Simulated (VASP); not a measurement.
# YS (Fm-3m) in VASP: single point with PBEsol

Aim: the single point of YS with PBEsol.

Program: VASP 6.6.1. These are calculated values, not measurements. Logs are shortened: lines on timing, memory, paths and dates and some standing lists are left out, and cuts for length are marked.

## Step 1: The cell of the first run

It takes space group Fm-3m (No. 225, cubic). Conventional cell: a = 5.487 Å, b = 5.487 Å, c = 5.487 Å, α = 90.00°, β = 90.00°, γ = 90.00°. Within 3.6 Å of Y (site symmetry m-3m) lie 6 S at 2.74 Å. Within 3.6 Å of S (site symmetry m-3m) lie 6 Y at 2.74 Å.

## Step 2: Single point, PBEsol

POSCAR

```
YS
1.0
    0.0000000000      2.7436500000      2.7436500000
    2.7436500000      0.0000000000      2.7436500000
    2.7436500000      2.7436500000      0.0000000000
Y S
1 1
Direct
    0.5000000000      0.5000000000      0.5000000000
    0.0000000000      0.0000000000      0.0000000000
```

INCAR.step1

```
SYSTEM = YS
PREC = Accurate
ENCUT = 400
EDIFF = 1E-6
ISMEAR = 0
SIGMA = 0.05
LREAL = .FALSE.
LASPH = .TRUE.
NELM = 120
ALGO = Normal
ISIF = 2
LWAVE = .FALSE.
LCHARG = .TRUE.
LMAXMIX = 4
GGA = PS
NBANDS = 16
GGA_COMPAT = .FALSE.
NEDOS = 2001
LORBIT = 11
```

KPOINTS.step1

```
Automatic mesh
0
G
  10 10 10
  0 0 0
```

INCAR.step2

```
SYSTEM = YS
PREC = Accurate
ENCUT = 400
EDIFF = 1E-6
ISMEAR = -5
SIGMA = 0.05
LREAL = .FALSE.
LASPH = .TRUE.
NELM = 120
ALGO = Normal
ISIF = 2
LWAVE = .FALSE.
LCHARG = .FALSE.
LMAXMIX = 4
GGA = PS
LORBIT = 11
NEDOS = 2001
ICHARG = 11
GGA_COMPAT = .FALSE.
```

KPOINTS.step2

```
Automatic mesh
0
G
  15 15 15
  0 0 0
```

Potentials or basis: VASP PAW PBE potentials, release 64 (Y_sv, S).

The run is started by

```console
$ cat potpaw_PBE.64/Y_sv/POTCAR potpaw_PBE.64/S/POTCAR > POTCAR
$ cp INCAR.step1 INCAR
$ cp KPOINTS.step1 KPOINTS
$ mpirun -np 1 vasp_std > vasp.out
$ cp INCAR.step2 INCAR
$ cp KPOINTS.step2 KPOINTS
$ mpirun -np 1 vasp_std > vasp.out
```

OUTCAR:

```text
SYSTEM = YS
   PREC = Accurate
   ENCUT = 400
   EDIFF = 1E-6
   ISMEAR = -5
   LREAL = .FALSE.
   LASPH = .TRUE.
   NELM = 120
   ISIF = 2
   GGA = PS
   LORBIT = 11
   ICHARG = 11

 ion  position               nearest neighbor table
   1  0.500  0.500  0.500-   2 2.74   2 2.74   2 2.74   2 2.74   2 2.74   2 2.74
   2  0.000  0.000  0.000-   1 2.74   1 2.74   1 2.74   1 2.74   1 2.74   1 2.74

  LATTYP: Found a face centered cubic cell.
 ALAT       =     5.4873000000

  Lattice vectors:

 A1 = (   0.0000000000,   2.7436500000,   2.7436500000)
 A2 = (   2.7436500000,   0.0000000000,   2.7436500000)
 A3 = (   2.7436500000,   2.7436500000,   0.0000000000)

Analysis of symmetry for initial positions (statically):
=====================================================================
 Subroutine PRICEL returns:
 Original cell was already a primitive cell.

 Routine SETGRP: Setting up the symmetry group for a
 face centered cubic supercell.

 Subroutine GETGRP returns: Found 48 space group operations
 (whereof 48 operations were pure point group operations)
 out of a pool of 48 trial point group operations.

The static configuration has the point symmetry O_h .

Analysis of symmetry for dynamics (positions and initial velocities):
=====================================================================
 Subroutine PRICEL returns:
 Original cell was already a primitive cell.

 Routine SETGRP: Setting up the symmetry group for a
 face centered cubic supercell.

 Subroutine GETGRP returns: Found 48 space group operations
 (whereof 48 operations were pure point group operations)
 out of a pool of 48 trial point group operations.

The dynamic configuration has the point symmetry O_h .

 Subroutine INISYM returns: Found 48 space group operations
 (whereof 48 operations are pure point group operations),
 and found     1 'primitive' translations

----------------------------------------------------------------------------------------

                                     Primitive cell

  volume of cell :      41.3063

  direct lattice vectors                    reciprocal lattice vectors
     0.000000000  2.743650000  2.743650000    -0.182238988  0.182238988  0.182238988
     2.743650000  0.000000000  2.743650000     0.182238988 -0.182238988  0.182238988
     2.743650000  2.743650000  0.000000000     0.182238988  0.182238988 -0.182238988

  length of vectors
     3.880107040  3.880107040  3.880107040     0.315647187  0.315647187  0.315647187

  position of ions in fractional coordinates (direct lattice)
     0.500000000  0.500000000  0.500000000
     0.000000000  0.000000000  0.000000000

  ion indices of the primitive-cell ions
   primitive index   ion index
                 1           1
                 2           2

----------------------------------------------------------------------------------------

 KPOINTS: Automatic mesh

Automatic generation of k-mesh.
 Grid dimensions read from file:
 generate k-points for:   15   15   15

 Generating k-lattice:

  Cartesian coordinates                     Fractional coordinates (reciprocal lattice)
    -0.012149266  0.012149266  0.012149266     0.066666667  0.000000000  0.000000000
     0.012149266 -0.012149266  0.012149266     0.000000000  0.066666667  0.000000000
     0.012149266  0.012149266 -0.012149266     0.000000000  0.000000000  0.066666667

  Length of vectors
     0.021043146  0.021043146  0.021043146

  Shift w.r.t. Gamma in fractional coordinates (k-lattice)
     0.000000000  0.000000000  0.000000000

 TETIRR: Found    484 inequivalent tetrahedra from    20250

 Subroutine IBZKPT returns following result:
 ===========================================

 Found    120 irreducible k-points:

 Following reciprocal coordinates:
            Coordinates               Weight
  0.000000  0.000000  0.000000      1.000000
  0.066667  0.000000  0.000000      8.000000
  0.133333  0.000000  0.000000      8.000000
  0.200000  0.000000  0.000000      8.000000
  0.266667  0.000000  0.000000      8.000000
  0.333333  0.000000  0.000000      8.000000
[... 16 lines left out ...]
  0.133333  0.133333  0.000000      6.000000
  0.200000  0.133333  0.000000     24.000000
 [... further k-points ...]
   k-points           NKPTS =    120   k-points in BZ     NKDIM =    120   number of bands    NBANDS=     12
   number of dos      NEDOS =   2001   number of ions     NIONS =      2
   total plane-waves  NPLWV =  21952
   dimension x,y,z NGX =    28 NGY =   28 NGZ =   28
   dimension x,y,z NGXF=    56 NGYF=   56 NGZF=   56
   ions per type =               1   1
   NGX,Y,Z   is equivalent  to a cutoff of  12.00, 12.00, 12.00 a.u.
   NGXF,Y,Z  is equivalent  to a cutoff of  23.99, 23.99, 23.99 a.u.
 SYSTEM =  YS
   PREC   = accura    normal or accurate (medium, high low for compatibility)
   ISTART =      0    job   : 0-new  1-cont  2-samecut
   ICHARG =     11    charge: 1-file 2-atom 10-const
   ISPIN  =      1    spin polarized calculation?
   LNONCOLLINEAR =      F non collinear calculations
   LSORBIT =      F    spin-orbit coupling
   LASPH  =      T    aspherical Exc in radial PAW
   ENCUT  =  400.0 eV  29.40 Ry    5.42 a.u.   6.33  6.33  6.33*2*pi/ulx,y,z
   NELM   =    120;   NELMIN=  2; NELMDL=  0     # of ELM steps
   EDIFF  = 0.1E-05   stopping-criterion for ELM
   LREAL  =      F    real-space projection
   EDIFFG = 0.1E-04   stopping-criterion for IOM
   NSW    =      0    number of steps for IOM
   IBRION =     -1    ionic relax: 0-MD 1-quasi-New 2-CG
   NFREE  =      0    steps in history (QN), initial steepest desc. (CG)
   ISIF   =      2    stress and relaxation
   ISYM   =      2    0-nonsym 1-usesym 2-fastsym
   POTIM  = 0.5000    time-step for ionic-motion
   TEBEG  =    0.0;   TEEND  =   0.0 temperature during run
   PSTRESS=    0.0 pullay stress
   NELECT =      17.0000    total number of electrons
   NUPDOWN=      -1.0000    fix difference up-down
   EMIN   =  10.00;   EMAX   =-10.00  energy-range for DOS
   EFERMI =   0.00;   METHOD = LEGACY
   ISMEAR =    -5;   SIGMA  =   0.05  broadening in eV -4-tet -1-fermi 0-gaus
   EFERMI_NEDOS =   21; number of points for ismear=-14 and -15
   IALGO  =     38    algorithm
   IMIX   =      4    mixing-type and parameters
     AMIX     =   0.40;   BMIX     =  1.00
     AMIX_MAG =   1.60;   BMIX_MAG =  1.00
  volume/ion in A,a.u.               =      20.65       139.37
  Fermi-wavevector in a.u.,A,eV,Ry     =   1.217734  2.301184 20.175754  1.482876
  Thomas-Fermi vector in A             =   2.353044
   LORBIT       =     11    0 simple, 1 ext, 2 COOP (PROOUT), +10 PAW based schemes
   GGA     = PS    functional components
   LHFCALC =     F    Hartree Fock is set to
   AEXX    =    0.0000 exact exchange contribution
   IVDW    =     0    specifies the selected vdW correction
   LEPSILON=     F    determine dielectric tensor
   LRPA    =     F    only Hartree local field effects (RPA)
 non-spin polarized calculation
 Fermi weights with tetrahedron method with Bloechl corrections
  energy-cutoff  :      400.00
  volume of cell :       41.31
 maximum number of plane-waves:       763
 NGX is ok and might be reduce to    28

 number of electron      16.9999999 magnetization

 Free energy of the ion-electron system (eV)
  ---------------------------------------------------
  ext. energy  EPLUGINS =         0.00000000
  ---------------------------------------------------
  free energy    TOTEN  =       -15.47102067 eV

  energy without entropy =      -15.47102067  energy(sigma->0) =      -15.47102067

 E-fermi :   6.7583     XC(G=0): -10.6847

 val. band max:        6.7456271536   @ k =  -0.1333   0.0667   0.0000
 cond. band min:       6.6807014430   @ k =  -0.0667   0.0667   0.0000
 fundamental gap:     -0.0649257106
 Fermi energy:         6.7583251233

 k-point     1 :       0.0000    0.0000    0.0000
  band No.  band energies     occupation
      1     -36.5142      2.00000
      2     -16.4724      2.00000
      3     -16.4724      2.00000
      4     -16.4724      2.00000
      5      -8.3579      2.00000
      6       3.3464      2.00000
      7       3.3464      2.00000
      8       3.3464      2.00000
      9       6.5448      2.00000
     10       6.5448      2.05316
     11       6.5448      2.05316
     12       7.3907      0.00000

 k-point     2 :       0.0667    0.0000    0.0000
  band No.  band energies     occupation
      1     -36.5129      2.00000
      2     -16.4934      2.00000
      3     -16.4738      2.00000
      4     -16.4738      2.00000
      5      -8.3057      2.00000
      6       3.0740      2.00000
      7       3.2075      2.00000
      8       3.2075      2.00000
      9       6.6070      2.00000
     10       6.6392      1.82016
     11       6.6392      1.31260
     12       7.6045      0.00000

 k-point     3 :       0.1333    0.0000    0.0000
  band No.  band energies     occupation
      1     -36.5092      2.00000
      2     -16.5519      2.00000
      3     -16.4779      2.00000
      4     -16.4779      2.00000
      5      -8.1567      2.00000
      6       2.4359      2.00000
      7       2.8735      2.00000
      8       2.8735      2.00000
      9       6.7190      1.91432
     10       6.8933      0.00094
     11       6.8933      0.01099
     12       8.1872      0.00000

 k-point     4 :       0.2000    0.0000    0.0000
  band No.  band energies     occupation
      1     -36.5038      2.00000
      2     -16.6358      2.00000
      3     -16.4840      2.00000
      4     -16.4840      2.00000
      5      -7.9320      2.00000
      6       1.6830      2.00000
      7       2.4794      2.00000
      8       2.4794      2.00000
      9       6.8697      0.23945
     10       7.2809      0.00000
     11       7.2809      0.00000
     12       9.0125      0.00000

 k-point     5 :       0.2667    0.0000    0.0000
  band No.  band energies     occupation
      1     -36.4976      2.00000
      2     -16.7290      2.00000
      3     -16.4909      2.00000
      4     -16.4909      2.00000
      5      -7.6643      2.00000
      6       0.9560      2.00000
      7       2.1110      2.00000
      8       2.1110      2.00000
      9       7.1135     -0.02043
     10       7.7887      0.00000
     11       7.7887      0.00000
     12       9.9719      0.00000
[... 228 lines left out ...]
      1     -36.5065      2.00000
      2     -16.5855      2.00000
      3     -16.4941      2.00000
      4     -16.4752      2.00000
      5      -8.0529      2.00000
      6       2.0157      2.00000
      7       2.5775      2.00000
      8       2.8686      2.00000
      9       6.7456      1.67785
     10       6.8995      0.00579
     11       7.3662      0.00000
     12       7.9707      0.00000

 k-point    22 :      -0.0667    0.0667    0.0000
  band No.  band energies     occupation
      1     -36.5108      2.00000
      2     -16.5225      2.00000
      3     -16.4836      2.00000
      4     -16.4729      2.00000
      5      -8.2227      2.00000
      6       2.6475      2.00000
      7       2.9426      2.00000
      8       3.1541      2.00000
      9       6.6300      2.00000
     10       6.6807      0.75305
     11       6.9634     -0.06089
     12       7.6052      0.00000

 k-point    23 :       0.1333    0.1333    0.0000
  band No.  band energies     occupation
      1     -36.5076      2.00000
      2     -16.5475      2.00000
      3     -16.4936      2.00000
      4     -16.4936      2.00000
      5      -8.1125      2.00000
      6       1.9566      2.00000
      7       3.0547      2.00000
      8       3.0547      2.00000
      9       6.0338      2.00000
     10       7.4466      0.00000
     11       7.4468      0.00000
     12       7.5675      0.00000

 k-point    24 :       0.2000    0.1333    0.0000
  band No.  band energies     occupation
      1     -36.5036      2.00000
      2     -16.5996      2.00000
      3     -16.5038      2.00000
      4     -16.4995      2.00000
      5      -7.9723      2.00000
      6       1.5061      2.00000
      7       2.8033      2.00000
      8       2.8646      2.00000
      9       5.9495      2.00000
     10       7.6879      0.00000
     11       7.7893      0.00000
     12       8.0467      0.00000

 [... further k-points ...]

------------------------ aborting loop because EDIFF is reached ----------------------------------------

  FORCE on cell =-STRESS in cart. coord.  units (eV):
  Direction    XX          YY          ZZ          XY          YZ          ZX
  --------------------------------------------------------------------------------------
  -------------------------------------------------------------------------------------
  Total       -0.4152863     -0.4152863     -0.4152863      0.0000000      0.0000000     -0.0000000
  in kB      -16.1080162    -16.1080162    -16.1080162      0.0000000      0.0000000     -0.0000000
  external PRESSURE =     -16.1080162 kB  Pullay stress =       0.0000000 kB

 VOLUME and BASIS-vectors are now :
 -----------------------------------------------------------------------------
  energy-cutoff  :      400.00
  volume of cell :       41.31
      direct lattice vectors                 reciprocal lattice vectors
     0.000000000  2.743650000  2.743650000    -0.182238988  0.182238988  0.182238988
     2.743650000  0.000000000  2.743650000     0.182238988 -0.182238988  0.182238988
     2.743650000  2.743650000  0.000000000     0.182238988  0.182238988 -0.182238988

 POSITION                                       TOTAL-FORCE (eV/Angst)
 -----------------------------------------------------------------------------------
      2.74365      2.74365      2.74365        -0.000000      0.000000      0.000000
      0.00000      0.00000      0.00000         0.000000     -0.000000     -0.000000
 -----------------------------------------------------------------------------------
    total drift:                                0.000000      0.000000      0.000000

  FREE ENERGIE OF THE ION-ELECTRON SYSTEM (eV)
  ---------------------------------------------------
  free  energy   TOTEN  =       -15.4710206672 eV

  energy  without entropy=      -15.4710206672  energy(sigma->0) =      -15.47102067

 total charge

# of ion       s       p       d       f       tot
--------------------------------------------------
    1        2.150   6.327   1.139   0.065   9.680
    2        1.307   2.449   0.000   0.000   3.755
--------------------------------------------------
tot          3.457   8.775   1.139   0.065  13.436
```

Run time: 55 s. Hardware: 1 thread of Intel Xeon 8481C, shared host; peak memory 0.2 GiB.

What came out:

```yaml
Valence_electrons_inside_the_program's_atomic_spheres: Y 9.68; S 3.75
```

Caveat: the PAW data sets were made with another functional, which shifts forces and pressure a little; an odd number of electrons without spin polarisation forces a metal; a magnetic or distorted state may lie lower.
